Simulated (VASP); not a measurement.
ThP, 2 atoms in the cell. The structure is cubic, space group Fm-3m (No. 225). Conventional cell: a = 5.824 Å, b = 5.824 Å, c = 5.824 Å, α = 90.00°, β = 90.00°, γ = 90.00°. Th (site symmetry m-3m) is surrounded by 6 P at 2.91 Å. P (site symmetry m-3m) has 6 Th at 2.91 Å as nearest neighbours. 

| Property | Result |
| --- | --- |
| Program | VASP 6.6.1 |
| Task | single point |
| Functional | LDA |
| Potentials or basis | VASP PAW LDA potentials, release 64 (Th, P_h) |
| Cutoff | 1400 eV |
| k mesh | 8 × 8 × 8 |
| Occupations | gaussian, width 0.02 eV |
| Spin | no spin polarisation |
| Further INCAR settings | ADDGRID = False; ALGO = Normal; EDIFF = 1e-08 |

Potentials or basis: VASP PAW LDA potentials, release 64 (Th, P_h).

Run with:

```bash
$ cat potpaw_LDA.64/Th/POTCAR potpaw_LDA.64/P_h/POTCAR > POTCAR
$ mpirun -np 1 vasp_std > vasp.out
```

Hardware: 1 thread of Intel(R) Xeon(R) 6975P-C (Granite Rapids), on a shared host.

How long does it take, and how much memory?

Wall time 60 s on 1 thread of Intel(R) Xeon(R) 6975P-C (Granite Rapids) (shared host), peak memory 0.38 GiB. Counts: scf iterations 17, k points 29.
